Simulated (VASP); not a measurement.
# Y2H2C (P-3m1) in VASP: a series of runs

The runs below take Y2H2C through single point, with r2SCAN.

All numbers are computed with VASP 6.6.1; they aren't measurements. Logs are shortened: lines on timing, memory, paths and dates and some standing lists are left out, and cuts for length are marked.

**1. The cell of the first run**

The structure is trigonal, space group P-3m1 (No. 164). The conventional cell has a = 3.666 Å, b = 3.666 Å, c = 6.004 Å, α = 90.00°, β = 90.00°, γ = 120.00°. Y (site symmetry 3m) has 4 H at 2.32 to 2.34 Å and 3 C at 2.51 Å within 3.1 Å. H (site symmetry 3m) has 4 Y at 2.32 to 2.34 Å and 3 H at 2.50 Å and 3 C at 3.15 Å within 3.2 Å. C (site symmetry -3m) has 6 Y at 2.51 Å and 6 H at 3.15 Å within 3.3 Å.

**2. Single point, r2SCAN**

Input file POSCAR:

```
Y2H2C
1.0
    3.6656563400      0.0000000000      0.0000000000
   -1.8328281700      3.1745515100      0.0000000000
    0.0000000000      0.0000000000      6.0037894300
Y H C
2 2 1
Direct
    0.3333333300      0.6666666700      0.2246221200
    0.6666666700      0.3333333300      0.7753778800
    0.3333333300      0.6666666700      0.6103414000
    0.6666666700      0.3333333300      0.3896586000
    0.0000000000      0.0000000000      0.0000000000
```

Input file INCAR.step1:

```
SYSTEM = Y2H2C
ALGO = Normal ; EDIFF = 1E-5
ENCUT = 660 ; GGA = PE
GGA_COMPAT = .False. ; ISMEAR = -1
LASPH = .True. ; LCHARG = .False.
LREAL = .False. ; LWAVE = .True.
NBANDS = 22 ; NELM = 120
PREC = Accurate ; SIGMA = 0.1
```

Input file INCAR.step2:

```
SYSTEM = Y2H2C
ALGO = Normal ; EDIFF = 1E-6
ENCUT = 660 ; GGA_COMPAT = .False.
ISIF = 2 ; ISMEAR = -1
ISTART = 1 ; LASPH = .True.
LCHARG = .False. ; LMIXTAU = .True.
LREAL = .False. ; LWAVE = .False.
METAGGA = R2SCAN ; NBANDS = 22
NELM = 120 ; PREC = Accurate
SIGMA = 0.1
```

Input file KPOINTS:

```
k-points
0
Gamma
  11 11 6
  0 0 0
```

Potentials or basis: VASP PAW PBE potentials, release 64 (Y_sv, H, C).

Started as:

```bash
$ cat potpaw_PBE.64/Y_sv/POTCAR potpaw_PBE.64/H/POTCAR potpaw_PBE.64/C/POTCAR > POTCAR
$ cp INCAR.step1 INCAR
$ mpirun -np 1 vasp_std > vasp.out
$ cp INCAR.step2 INCAR
$ mpirun -np 1 vasp_std > vasp.out
```

OUTCAR:

```text
SYSTEM = Y2H2C
   EDIFF = 1E-6
   ENCUT = 660
   ISIF = 2
   ISMEAR = -1
   ISTART = 1
   LASPH = .True.
   LREAL = .False.
   METAGGA = R2SCAN
   NELM = 120
   PREC = Accurate

 ion  position               nearest neighbor table
   1  0.333  0.667  0.225-   3 2.32   4 2.34   4 2.34   4 2.34   5 2.51   5 2.51   5 2.51   2 3.43
                             2 3.43   2 3.43   2 3.93   2 3.93   2 3.93
   2  0.667  0.333  0.775-   4 2.32   3 2.34   3 2.34   3 2.34   5 2.51   5 2.51   5 2.51   1 3.43
                             1 3.43   1 3.43   1 3.93   1 3.93   1 3.93
   3  0.333  0.667  0.610-   1 2.32   2 2.34   2 2.34   2 2.34
   4  0.667  0.333  0.390-   2 2.32   1 2.34   1 2.34   1 2.34
   5  0.000  0.000  0.000-   1 2.51   2 2.51   1 2.51   2 2.51   2 2.51   1 2.51

  LATTYP: Found a hexagonal cell.
 ALAT       =     3.6656563400
 C/A-ratio  =     1.6378484160

  Lattice vectors:

 A1 = (   3.6656563400,   0.0000000000,   0.0000000000)
 A2 = (  -1.8328281700,   3.1745515100,   0.0000000000)
 A3 = (   0.0000000000,   0.0000000000,   6.0037894300)

Analysis of symmetry for initial positions (statically):
=====================================================================
 Subroutine PRICEL returns:
 Original cell was already a primitive cell.

 Routine SETGRP: Setting up the symmetry group for a
 hexagonal supercell.

 Subroutine GETGRP returns: Found 12 space group operations
 (whereof 12 operations were pure point group operations)
 out of a pool of 24 trial point group operations.

The static configuration has the point symmetry D_3d.

Analysis of symmetry for dynamics (positions and initial velocities):
=====================================================================
 Subroutine PRICEL returns:
 Original cell was already a primitive cell.

 Routine SETGRP: Setting up the symmetry group for a
 hexagonal supercell.

 Subroutine GETGRP returns: Found 12 space group operations
 (whereof 12 operations were pure point group operations)
 out of a pool of 24 trial point group operations.

The dynamic configuration has the point symmetry D_3d.

 Subroutine INISYM returns: Found 12 space group operations
 (whereof 12 operations are pure point group operations),
 and found     1 'primitive' translations

----------------------------------------------------------------------------------------

                                     Primitive cell

  volume of cell :      69.8650

  direct lattice vectors                    reciprocal lattice vectors
     3.665656340  0.000000000  0.000000000     0.272802442  0.157502563  0.000000000
    -1.832828170  3.174551510  0.000000000     0.000000000  0.315005127  0.000000000
     0.000000000  0.000000000  6.003789430     0.000000000  0.000000000  0.166561471

  length of vectors
     3.665656340  3.665656338  6.003789430     0.315005126  0.315005127  0.166561471

  position of ions in fractional coordinates (direct lattice)
     0.333333330  0.666666670  0.224622120
     0.666666670  0.333333330  0.775377880
     0.333333330  0.666666670  0.610341400
     0.666666670  0.333333330  0.389658600
     0.000000000  0.000000000  0.000000000

  ion indices of the primitive-cell ions
   primitive index   ion index
                 1           1
                 2           2
                 3           3
                 4           4
                 5           5

----------------------------------------------------------------------------------------

 KPOINTS: k-points

Automatic generation of k-mesh.
 Grid dimensions read from file:
 generate k-points for:   11   11    6

 Generating k-lattice:

  Cartesian coordinates                     Fractional coordinates (reciprocal lattice)
     0.024800222  0.014318415  0.000000000     0.090909091  0.000000000  0.000000000
     0.000000000  0.028636830  0.000000000     0.000000000  0.090909091  0.000000000
     0.000000000  0.000000000  0.027760245     0.000000000  0.000000000  0.166666667

  Length of vectors
     0.028636830  0.028636830  0.027760245

  Shift w.r.t. Gamma in fractional coordinates (k-lattice)
     0.000000000  0.000000000  0.000000000

 Subroutine IBZKPT returns following result:
 ===========================================

 Found     84 irreducible k-points:

 Following reciprocal coordinates:
            Coordinates               Weight
  0.000000  0.000000  0.000000      1.000000
  0.090909  0.000000  0.000000      6.000000
  0.181818 -0.000000  0.000000      6.000000
  0.272727 -0.000000  0.000000      6.000000
  0.363636  0.000000  0.000000      6.000000
  0.454545 -0.000000  0.000000      6.000000
[... 16 lines left out ...]
  0.000000  0.272727  0.166667      6.000000
  0.363636  0.000000  0.166667      6.000000
 [... further k-points ...]
   k-points           NKPTS =     84   k-points in BZ     NKDIM =     84   number of bands    NBANDS=     22
   number of dos      NEDOS =    301   number of ions     NIONS =      5
   total plane-waves  NPLWV =  51200
   dimension x,y,z NGX =    32 NGY =   32 NGZ =   50
   dimension x,y,z NGXF=    64 NGYF=   64 NGZF=  100
   ions per type =               2   2   1
   NGX,Y,Z   is equivalent  to a cutoff of  14.51, 14.51, 13.85 a.u.
   NGXF,Y,Z  is equivalent  to a cutoff of  29.03, 29.03, 27.69 a.u.
 SYSTEM =  Y2H2C
   PREC   = accura    normal or accurate (medium, high low for compatibility)
   ISTART =      1    job   : 0-new  1-cont  2-samecut
   ICHARG =      0    charge: 1-file 2-atom 10-const
   ISPIN  =      1    spin polarized calculation?
   LNONCOLLINEAR =      F non collinear calculations
   LSORBIT =      F    spin-orbit coupling
   LASPH  =      T    aspherical Exc in radial PAW
   ENCUT  =  660.0 eV  48.51 Ry    6.96 a.u.   7.68  7.68 12.58*2*pi/ulx,y,z
   NELM   =    120;   NELMIN=  2; NELMDL=  0     # of ELM steps
   EDIFF  = 0.1E-05   stopping-criterion for ELM
   LREAL  =      F    real-space projection
   EDIFFG = 0.1E-04   stopping-criterion for IOM
   NSW    =      0    number of steps for IOM
   IBRION =     -1    ionic relax: 0-MD 1-quasi-New 2-CG
   NFREE  =      0    steps in history (QN), initial steepest desc. (CG)
   ISIF   =      2    stress and relaxation
   ISYM   =      2    0-nonsym 1-usesym 2-fastsym
   POTIM  = 0.5000    time-step for ionic-motion
   TEBEG  =    0.0;   TEEND  =   0.0 temperature during run
   PSTRESS=    0.0 pullay stress
   NELECT =      28.0000    total number of electrons
   NUPDOWN=      -1.0000    fix difference up-down
   EMIN   =  10.00;   EMAX   =-10.00  energy-range for DOS
   EFERMI =   0.00;   METHOD = LEGACY
   ISMEAR =    -1;   SIGMA  =   0.10  broadening in eV -4-tet -1-fermi 0-gaus
   EFERMI_NEDOS =   21; number of points for ismear=-14 and -15
   IALGO  =     38    algorithm
   IMIX   =      4    mixing-type and parameters
     AMIX     =   0.40;   BMIX     =  1.00
     AMIX_MAG =   1.60;   BMIX_MAG =  1.00
  volume/ion in A,a.u.               =      13.97        94.29
  Fermi-wavevector in a.u.,A,eV,Ry     =   1.207001  2.280901 19.821669  1.456852
  Thomas-Fermi vector in A             =   2.342652
   LORBIT       =      0    0 simple, 1 ext, 2 COOP (PROOUT), +10 PAW based schemes
   METAGGA = R2SCAN    functional components
   LHFCALC =     F    Hartree Fock is set to
   AEXX    =    0.0000 exact exchange contribution
   IVDW    =     0    specifies the selected vdW correction
   LEPSILON=     F    determine dielectric tensor
   LRPA    =     F    only Hartree local field effects (RPA)
 non-spin polarized calculation
  energy-cutoff  :      660.00
  volume of cell :       69.86
 maximum number of plane-waves:      2731
 NGX is ok and might be reduce to    32
   NGX = 15   NGY = 15   NGZ = 25

 number of electron      28.0000000 magnetization

 Free energy of the ion-electron system (eV)
  ---------------------------------------------------
  ext. energy  EPLUGINS =         0.00000000
  ---------------------------------------------------
  free energy    TOTEN  =       -60.90194464 eV

  energy without entropy =      -60.89092823  energy(sigma->0) =      -60.89643644

 E-fermi :   3.1444     XC(G=0): -10.6454

 val. band max:        2.9561119352   @ k =   0.0000   0.0909   0.1667
 cond. band min:       3.1633217415   @ k =   0.0000   0.0000   0.1667
 fundamental gap:      0.2072098062
 Fermi energy:         3.1444195042

 k-point     1 :       0.0000    0.0000    0.0000
  band No.  band energies     occupation
      1     -39.8962      2.00000
      2     -39.8214      2.00000
      3     -19.6473      2.00000
      4     -19.0789      2.00000
      5     -19.0789      2.00000
      6     -19.0085      2.00000
[... 14 lines left out ...]
     21       7.9729      0.00000
     22       9.2787      0.00000

 k-point     2 :       0.0909    0.0000    0.0000
  band No.  band energies     occupation
      1     -39.8918      2.00000
      2     -39.8197      2.00000
      3     -19.6313      2.00000
      4     -19.1209      2.00000
      5     -19.0920      2.00000
      6     -19.0401      2.00000
[... 14 lines left out ...]
     21       8.3286      0.00000
     22       9.7910      0.00000

 k-point     3 :       0.1818   -0.0000    0.0000
  band No.  band energies     occupation
      1     -39.8797      2.00000
      2     -39.8154      2.00000
      3     -19.5877      2.00000
      4     -19.2256      2.00000
      5     -19.1281      2.00000
      6     -19.1243      2.00000
[... 14 lines left out ...]
     21       9.0409      0.00000
     22       9.8065      0.00000
[... 476 lines left out ...]
 k-point    23 :       0.0000    0.2727    0.1667
  band No.  band energies     occupation
      1     -39.8609      2.00000
      2     -39.8126      2.00000
      3     -19.5400      2.00000
      4     -19.3267      2.00000
      5     -19.2471      2.00000
      6     -19.1574      2.00000
[... 14 lines left out ...]
     21       9.3557      0.00000
     22      10.0429      0.00000

 k-point    24 :       0.3636    0.0000    0.1667
  band No.  band energies     occupation
      1     -39.8445      2.00000
      2     -39.8092      2.00000
      3     -19.5105      2.00000
      4     -19.4825      2.00000
      5     -19.2705      2.00000
      6     -19.1921      2.00000
[... 14 lines left out ...]
     21       9.0684      0.00000
     22      10.1836      0.00000

 [... further k-points ...]

------------------------ aborting loop because EDIFF is reached ----------------------------------------

  FORCE on cell =-STRESS in cart. coord.  units (eV):
  Direction    XX          YY          ZZ          XY          YZ          ZX
  --------------------------------------------------------------------------------------
  -------------------------------------------------------------------------------------
  Total       -0.0344475     -0.0344475     -0.0467636      0.0000000      0.0000000      0.0000000
  in kB       -0.7899657     -0.7899657     -1.0724054      0.0000000      0.0000000      0.0000000
  external PRESSURE =      -0.8841122 kB  Pullay stress =       0.0000000 kB

 VOLUME and BASIS-vectors are now :
 -----------------------------------------------------------------------------
  energy-cutoff  :      660.00
  volume of cell :       69.86
      direct lattice vectors                 reciprocal lattice vectors
     3.665656340  0.000000000  0.000000000     0.272802442  0.157502563  0.000000000
    -1.832828170  3.174551510  0.000000000     0.000000000  0.315005127  0.000000000
     0.000000000  0.000000000  6.003789430     0.000000000  0.000000000  0.166561471

 POSITION                                       TOTAL-FORCE (eV/Angst)
 -----------------------------------------------------------------------------------
     -0.00000      2.11637      1.34858         0.000000      0.000000      0.001283
      1.83283      1.05818      4.65521        -0.000000     -0.000000     -0.001283
     -0.00000      2.11637      3.66436         0.000000     -0.000000     -0.001224
      1.83283      1.05818      2.33943         0.000000      0.000000      0.001224
      0.00000      0.00000      0.00000         0.000000      0.000000      0.000000
 -----------------------------------------------------------------------------------
    total drift:                               -0.000000      0.000000     -0.000000

  FREE ENERGIE OF THE ION-ELECTRON SYSTEM (eV)
  ---------------------------------------------------
  free  energy   TOTEN  =       -60.9019446445 eV

  energy  without entropy=      -60.8909282282  energy(sigma->0) =      -60.89643644
```

Run time: 16 min. Hardware: 1 thread of Intel Xeon 8259CL, shared host; peak memory 0.38 GiB.

Results:

* Free energy: -60.9019 eV
* Pressure: -0.1 GPa
* Band gap on the k mesh: zero (bands 14 and 15 overlap by 0.50 eV)

Caveat: the PAW data sets were made with another functional, which shifts forces and pressure a little.

(Continued in part 2 of 3.)

The gap in the log of VASP goes by the Fermi energy; the results here count the filled bands.